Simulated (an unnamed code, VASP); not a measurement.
## ZnCu in two plane-wave programs

One calculation is typed for both programs; each brings its own data sets. How far apart do they land? The cell is taken from a series of runs on this material, whose earlier steps may have relaxed, scaled, displaced or heated it; both programs get it as it stands.

Method: plane waves, with VASP 6.6.1 beside it; PBEsol, in the unnamed code.

**1. Starting point**

Symmetry: Pm-3m, No. 221, cubic system. Conventional cell: a = 2.894 Å, b = 2.894 Å, c = 2.894 Å, α = 90.00°, β = 90.00°, γ = 90.00°. Nearest to Zn lie 8 Cu at 2.51 Å. Nearest to Cu lie 8 Zn at 2.51 Å. Farther neighbours are not listed.

As a file:

```cif
data_structure
_symmetry_space_group_name_H-M 'Pm-3m'
_symmetry_Int_Tables_number 221
_cell_length_a 2.8936
_cell_length_b 2.8936
_cell_length_c 2.8936
_cell_angle_alpha 90.000
_cell_angle_beta 90.000
_cell_angle_gamma 90.000
_cell_volume 24.23
loop_
_atom_site_label
_atom_site_type_symbol
_atom_site_symmetry_multiplicity
_atom_site_Wyckoff_symbol
_atom_site_fract_x
_atom_site_fract_y
_atom_site_fract_z
_atom_site_occupancy
Zn1 Zn 1 b 0.50000 0.50000 0.50000 1
Cu1 Cu 1 a 0.00000 0.00000 0.00000 1
```

**2. VASP: zone-centre phonons, PBEsol**

Second derivatives magnify differences that forces hide, and they need a tight electronic threshold.

Lines of VASP's logs that name or quote its potential files are left out.

Input file INCAR:

```
SYSTEM = ZnCu
PREC = Accurate
ENCUT = 600
EDIFF = 1E-08
NELM = 120
ISMEAR = 1
SIGMA = 0.2
LREAL = .FALSE.
ALGO = Normal
GGA = PS
NBANDS = 17
LASPH = .TRUE.
LORBIT = 11
LWAVE = .FALSE.
LCHARG = .FALSE.
ISIF = 2
IBRION = 8
GGA_COMPAT = .FALSE.
KPAR = 2
```

Input file POSCAR:

```
ZnCu
1.0
    2.8935660270      0.0000000000      0.0000000000
    0.0000000000      2.8935660270      0.0000000000
    0.0000000000      0.0000000000      2.8935660270
Zn Cu
1 1
Direct
    0.5000000000      0.5000000000      0.5000000000
    0.0000000000      0.0000000000      0.0000000000
```

Input file KPOINTS:

```
Automatic mesh
0
Gamma
16 16 16
0 0 0
```

PAW data sets: Zn and Cu (PBE family, release 64).

Started as:

```
$ mpirun -np 2 vasp_std
```

Numbers of over 12 decimals in the logs are rounded to 6 here.

Output:

```text
[banner, memory and clock lines left out]
running    2 mpi-ranks, on    1 nodes
 distrk:  each k-point on    1 cores,    2 groups
 distr:  one band on    1 cores,    1 groups

 POSCAR found type information on POSCAR ZnCu
 POSCAR found :  2 types and       2 ions
|                                                                             |
|               ----> ADVICE to this user running VASP <----                  |
|                                                                             |
|     You enforced a specific xc type in the INCAR file but a different       |
|     [... a line on the potential file left out ...]
|     I HOPE YOU KNOW WHAT YOU ARE DOING!                                     |
|                                                                             |

 LDA part: xc-table for (Slater+PW92), standard interpolation
 POSCAR, INCAR and KPOINTS ok, starting setup
 FFT: planning ... GRIDC
 FFT: planning ... GRID_SOFT
 FFT: planning ... GRID
 WAVECAR not read
 entering main loop
       N       E                     dE             d eps       ncg     rms          rms(c)
DAV:   1     0.115767907193E+03    0.11577E+03   -0.12444E+04  6010   0.252E+03
DAV:   2    -0.329116476367E+01   -0.11906E+03   -0.11487E+03  5638   0.321E+02
DAV:   3    -0.742558080888E+01   -0.41344E+01   -0.41004E+01  6542   0.769E+01
DAV:   4    -0.745529686810E+01   -0.29716E-01   -0.29707E-01  6740   0.587E+00
DAV:   5    -0.745569950310E+01   -0.40263E-03   -0.40262E-03  6965   0.701E-01    0.107E+01
DAV:   6    -0.717995354844E+01    0.27575E+00   -0.18298E+01  5913   0.110E+02    0.645E+00
DAV:   7    -0.610131464043E+01    0.10786E+01   -0.38937E+00  6049   0.114E+02    0.245E+00
DAV:   8    -0.609980240600E+01    0.15122E-02   -0.17907E-01  7290   0.572E+00    0.135E+00
DAV:   9    -0.608938884126E+01    0.10414E-01   -0.11311E-02  7072   0.245E+00    0.915E-02
DAV:  10    -0.608933406989E+01    0.54771E-04   -0.88804E-04  8668   0.706E-01    0.491E-02
DAV:  11    -0.608932287030E+01    0.11200E-04   -0.91406E-05  7377   0.299E-01    0.106E-02
DAV:  12    -0.608932289277E+01   -0.22470E-07   -0.43948E-06  8353   0.382E-02    0.120E-03
DAV:  13    -0.608932272570E+01    0.16707E-06   -0.21792E-07  7773   0.823E-03    0.104E-03
DAV:  14    -0.608932275322E+01   -0.27520E-07   -0.26628E-08  4990   0.455E-03    0.131E-04
DAV:  15    -0.608932273808E+01    0.15135E-07   -0.31252E-09  3183   0.893E-04    0.676E-05
DAV:  16    -0.608932273906E+01   -0.97680E-09   -0.62129E-10  3074   0.474E-04
   1 F= -.60893227E+01 E0= -.60889341E+01  d E =-.116605E-02
 Linear response reoptimize wavefunctions to high precision
DAV:   1    -0.608932273889E+01    0.17235E-09   -0.15902E-10  3180   0.160E-04
DAV:   2    -0.608932273889E+01    0.13642E-11   -0.47020E-11  3053   0.992E-05
 Linear response DOF=           2
 Linear response progress:
  Degree of freedom:   1/  2
       N       E                     dE             d eps       ncg     rms          rms(c)
RMM:   1    -0.204779312916E+00   -0.20478E+00    0.35559E-02 19383   0.277E+00
RMM:   2    -0.205540879216E+00   -0.76157E-03   -0.81557E-03 19262   0.101E+00    0.488E-02
RMM:   3    -0.205815809751E+00   -0.27493E-03   -0.26550E-03 22804   0.336E-01    0.292E-02
RMM:   4    -0.205694559380E+00    0.12125E-03   -0.58771E-05 23419   0.719E-02    0.943E-03
RMM:   5    -0.205665867165E+00    0.28692E-04   -0.60554E-06 24075   0.239E-02    0.189E-03
RMM:   6    -0.205675655415E+00   -0.97883E-05   -0.36927E-07 22471   0.596E-03    0.813E-04
RMM:   7    -0.205677582405E+00   -0.19270E-05   -0.93881E-08 22074   0.310E-03    0.230E-04
RMM:   8    -0.205677038320E+00    0.54408E-06   -0.19606E-08 24358   0.115E-03    0.778E-05
RMM:   9    -0.205676397621E+00    0.64070E-06   -0.83314E-09 23470   0.344E-04    0.526E-05
RMM:  10    -0.205676488706E+00   -0.91085E-07   -0.67664E-09 24238   0.167E-04    0.665E-06
RMM:  11    -0.205676418804E+00    0.69901E-07   -0.47233E-09 23929   0.819E-05    0.252E-06
RMM:  12    -0.205676378900E+00    0.39904E-07   -0.35540E-09 24658   0.566E-05    0.710E-07
RMM:  13    -0.205676380123E+00   -0.12233E-08   -0.29587E-09 22758   0.497E-05    0.329E-07
 first order change of Fermi-energy  -0.11754E-03
 force on displaced ion       1 direction 1 :  -5.719   0.000   0.000
 Linear response progress:
  Degree of freedom:   2/  2
       N       E                     dE             d eps       ncg     rms          rms(c)
RMM:   1    -0.239442779541E+00   -0.23944E+00   -0.12103E-01 19867   0.433E+00
RMM:   2    -0.238910880110E+00    0.53190E-03   -0.63844E-03 20286   0.111E+00    0.122E-01
RMM:   3    -0.238918037305E+00   -0.71572E-05   -0.77538E-04 21804   0.294E-01    0.767E-02
RMM:   4    -0.239169638365E+00   -0.25160E-03   -0.37645E-04 22479   0.163E-01    0.133E-02
RMM:   5    -0.239123881927E+00    0.45756E-04   -0.18743E-05 21953   0.415E-02    0.595E-03
RMM:   6    -0.239109094956E+00    0.14787E-04   -0.14982E-06 21750   0.137E-02    0.215E-03
RMM:   7    -0.239107189144E+00    0.19058E-05   -0.28630E-07 20486   0.677E-03    0.878E-04
RMM:   8    -0.239101255338E+00    0.59338E-05   -0.74884E-08 23038   0.229E-03    0.209E-04
RMM:   9    -0.239098286519E+00    0.29688E-05   -0.43170E-09 23402   0.698E-04    0.967E-05
RMM:  10    -0.239097194121E+00    0.10924E-05   -0.42788E-09 23795   0.255E-04    0.391E-05
RMM:  11    -0.239096760011E+00    0.43411E-06   -0.43659E-09 22787   0.139E-04    0.820E-06
RMM:  12    -0.239096683565E+00    0.76447E-07   -0.44504E-09 23876   0.764E-05    0.371E-06
RMM:  13    -0.239096716390E+00   -0.32825E-07   -0.45072E-09 23582   0.573E-05    0.107E-06
RMM:  14    -0.239096730806E+00   -0.14416E-07   -0.44962E-09 22118   0.535E-05    0.124E-07
RMM:  15    -0.239096731919E+00   -0.11126E-08   -0.44668E-09 18560   0.519E-05    0.811E-08
 first order change of Fermi-energy   0.84125E-03
 force on displaced ion       2 direction 1 :  -5.736  -0.000   0.000
 Linear response finished
```

Parts of OUTCAR (step 2):

```text
ion  position               nearest neighbor table
   1  0.500  0.500  0.500-   2 2.51   2 2.51   2 2.51   2 2.51   2 2.51   2 2.51   2 2.51   2 2.51

  LATTYP: Found a simple cubic cell.
 ALAT       =     2.8935660270

 Subroutine GETGRP returns: Found 48 space group operations
 (whereof 48 operations were pure point group operations)

The static configuration has the point symmetry O_h .

 Found    165 irreducible k-points:

   k-points           NKPTS =    165   k-points in BZ     NKDIM =    165   number of bands    NBANDS=     17

   dimension x,y,z NGX =    24 NGY =   24 NGZ =   24
   dimension x,y,z NGXF=    48 NGYF=   48 NGZF=   48

   ENCUT  =  600.0 eV  44.10 Ry    6.64 a.u.   5.78  5.78  5.78*2*pi/ulx,y,z

   NELECT =      23.0000    total number of electrons

 k-points in reciprocal lattice and weights: Automatic mesh
   0.00000000  0.00000000  0.00000000       0.000
   0.06250000  0.00000000  0.00000000       0.001
   0.12500000  0.00000000  0.00000000       0.001
   0.18750000  0.00000000  0.00000000       0.001
   0.25000000  0.00000000  0.00000000       0.001
   0.31250000  0.00000000  0.00000000       0.001
   0.37500000  0.00000000  0.00000000       0.001
   0.43750000  0.00000000  0.00000000       0.001
   0.50000000  0.00000000  0.00000000       0.001
[...]
0.50000000  0.50000000  0.43750000       0.001
   0.50000000  0.50000000  0.50000000       0.000

 average (electrostatic) potential at core
       1 -33.6380       2 -65.6618

  Total        0.4369846      0.4369846      0.4369846      0.0000000      0.0000000     -0.0000000
  in kB       28.8985800     28.8985800     28.8985800      0.0000000      0.0000000     -0.0000000
  external PRESSURE =      28.8985800 kB  Pullay stress =       0.0000000 kB

  energy-cutoff  :      600.00
  volume of cell :       24.23
      direct lattice vectors                 reciprocal lattice vectors
     2.893566027  0.000000000  0.000000000     0.345594326  0.000000000  0.000000000
     0.000000000  2.893566027  0.000000000     0.000000000  0.345594326  0.000000000
     0.000000000  0.000000000  2.893566027     0.000000000  0.000000000  0.345594326

 POSITION                                       TOTAL-FORCE (eV/Angst)
 -----------------------------------------------------------------------------------
      1.44678      1.44678      1.44678         0.000000      0.000000      0.000000
      0.00000      0.00000      0.00000         0.000000      0.000000      0.000000
 -----------------------------------------------------------------------------------
    total drift:                                0.000000      0.000000     -0.000000

 Eigenvectors and eigenvalues of the dynamical matrix
 ----------------------------------------------------

   1 f  =    6.590429 THz    41.408884 2PiTHz  219.833035 cm-1    27.255810 meV
             X         Y         Z           dx          dy          dz
      1.446783  1.446783  1.446783     0.000000    0.000000   -0.701506
      0.000000  0.000000  0.000000    -0.000000    0.000000    0.712663

   2 f  =    6.590429 THz    41.408884 2PiTHz  219.833035 cm-1    27.255810 meV
             X         Y         Z           dx          dy          dz
      1.446783  1.446783  1.446783    -0.000000   -0.701506   -0.000000
      0.000000  0.000000  0.000000    -0.000000    0.712663    0.000000

   3 f  =    6.590429 THz    41.408884 2PiTHz  219.833035 cm-1    27.255810 meV
             X         Y         Z           dx          dy          dz
      1.446783  1.446783  1.446783     0.701506   -0.000000    0.000000
      0.000000  0.000000  0.000000    -0.712663    0.000000    0.000000

   4 f/i=    0.004865 THz     0.030570 2PiTHz    0.162289 cm-1     0.020121 meV
             X         Y         Z           dx          dy          dz
      1.446783  1.446783  1.446783     0.189253    0.687075    0.000000
      0.000000  0.000000  0.000000     0.186290    0.676319    0.000000

   5 f/i=    0.004865 THz     0.030570 2PiTHz    0.162289 cm-1     0.020121 meV
             X         Y         Z           dx          dy          dz
      1.446783  1.446783  1.446783    -0.000000   -0.000000    0.712663
      0.000000  0.000000  0.000000     0.000000    0.000000    0.701506

   6 f/i=    0.004865 THz     0.030570 2PiTHz    0.162289 cm-1     0.020121 meV
             X         Y         Z           dx          dy          dz
      1.446783  1.446783  1.446783    -0.687075    0.189253    0.000000
      0.000000  0.000000  0.000000    -0.676319    0.186290    0.000000

 ELASTIC MODULI CONTR FROM IONIC RELAXATION (kBar)
 Direction    XX          YY          ZZ          XY          YZ          ZX
 --------------------------------------------------------------------------------
 XX           0.0000      0.0000      0.0000      0.0000      0.0000      0.0000
 YY           0.0000      0.0000      0.0000      0.0000      0.0000      0.0000
 ZZ           0.0000      0.0000      0.0000      0.0000      0.0000      0.0000
 XY           0.0000      0.0000      0.0000      0.0000      0.0000      0.0000
 YZ           0.0000      0.0000      0.0000      0.0000      0.0000      0.0000
 ZX           0.0000      0.0000      0.0000      0.0000      0.0000      0.0000
 --------------------------------------------------------------------------------
```

This run has no spin polarisation. Its electron count is odd, so without a moment it is a metal by construction.

(Continued in part 2 of 2.)

[Lines on the potential files, build, host, timing and source positions are cut from VASP's logs without a mark.]

[Logs are printed without paths, hosts, clocks, repeated set-up lines and the standing remarks that a program may print on its own settings, such as how far it seeks lower states.]

[Hosts, paths, dates, database ids (printed as entryN), source tags and the programs' standing remarks are cut or masked in the printed files.]

[VASP runs that did not converge can be left out without a line of their own.]
